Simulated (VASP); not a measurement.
ZnNi: relaxation of cell and atoms with PBE

Crystal: ZnNi.

```xyz
2
Lattice="2.9083 0.0000 0.0000 0.0000 2.9083 0.0000 0.0000 0.0000 2.9083" Properties=species:S:1:pos:R:3 pbc="T T T"
Zn    1.4542    1.4542    1.4542
Ni    0.0000    0.0000    0.0000
```

| Quantity | Value |
| --- | --- |
| Program | VASP 6.6.1 |
| Task | relaxation of cell and atoms |
| Functional | PBE |
| Potentials or basis | VASP PAW PBE potentials, release 64 (Zn, Ni) |
| Cutoff | 520 eV |
| k mesh | 15 × 15 × 15 |
| Occupations | gaussian, width 0.1 eV |
| Spin | collinear spin, ferromagnetic start |
| Starting moments | [0.0, 1.0] μB |
| Further INCAR settings | ALGO = Normal; EDIFF = 1e-06; IBRION = 2; EDIFFG = -0.01; NSW = 90; ISIF = 3 |

```yaml
Relaxed_volume: 12.12 Å³/atom
Relaxed_cell: a = 2.894 Å, b = 2.894 Å, c = 2.894 Å, α = 90.00°, β = 90.00°, γ = 90.00°
Space_group_after_relaxing_to_0.05_Å: Pm-3m (No. 221)
Energy_gained_by_relaxing: 1.2 meV/atom
Ionic_steps: 3
Pressure_after_relaxing: 0.0 GPa
Band_gap_on_the_k_mesh: none (metal or under the smearing width)
Net_moment: 0.00 μB per cell
Valence_electrons_inside_the_program's_atomic_spheres: Zn 10.90; Ni 9.27
```

Step by step:
```
step  energy change (eV)  largest force (eV/Å)  pressure (GPa)  volume (Å³)
   1              0.0000                0.0000           -2.09        24.60
   2             -0.0016                0.0000            1.23        24.03
   3             -0.0024                0.0000            0.03        24.24
```

Final structure:
```
CELL_PARAMETERS angstrom
2.89395 0.00000 0.00000
0.00000 2.89395 0.00000
0.00000 0.00000 2.89395
ATOMIC_POSITIONS crystal
Zn 0.50000 0.50000 0.50000
Ni 0.00000 0.00000 0.00000
```

Levels at points of the mesh, in eV from the Fermi level:
Spin up:
```csv
k point,band 7,band 8,band 9,band 10,band 11,band 12,band 13,band 14,band 15,band 16
"(0.00, 0.00, 0.00)",-2.13,-2.13,-0.90,-0.90,-0.90,7.21,7.21,7.21,12.60,12.60
```
Spin down:
```tsv
k point	band 7	band 8	band 9	band 10	band 11	band 12	band 13	band 14	band 15	band 16
(0.00, 0.00, 0.00)	-2.13	-2.13	-0.90	-0.90	-0.90	7.21	7.21	7.21	12.60	12.60
```

Wall time 110 s on 1 thread of AMD EPYC 9R14 (Zen 4), with other jobs on the host, peak memory 0.18 GiB.
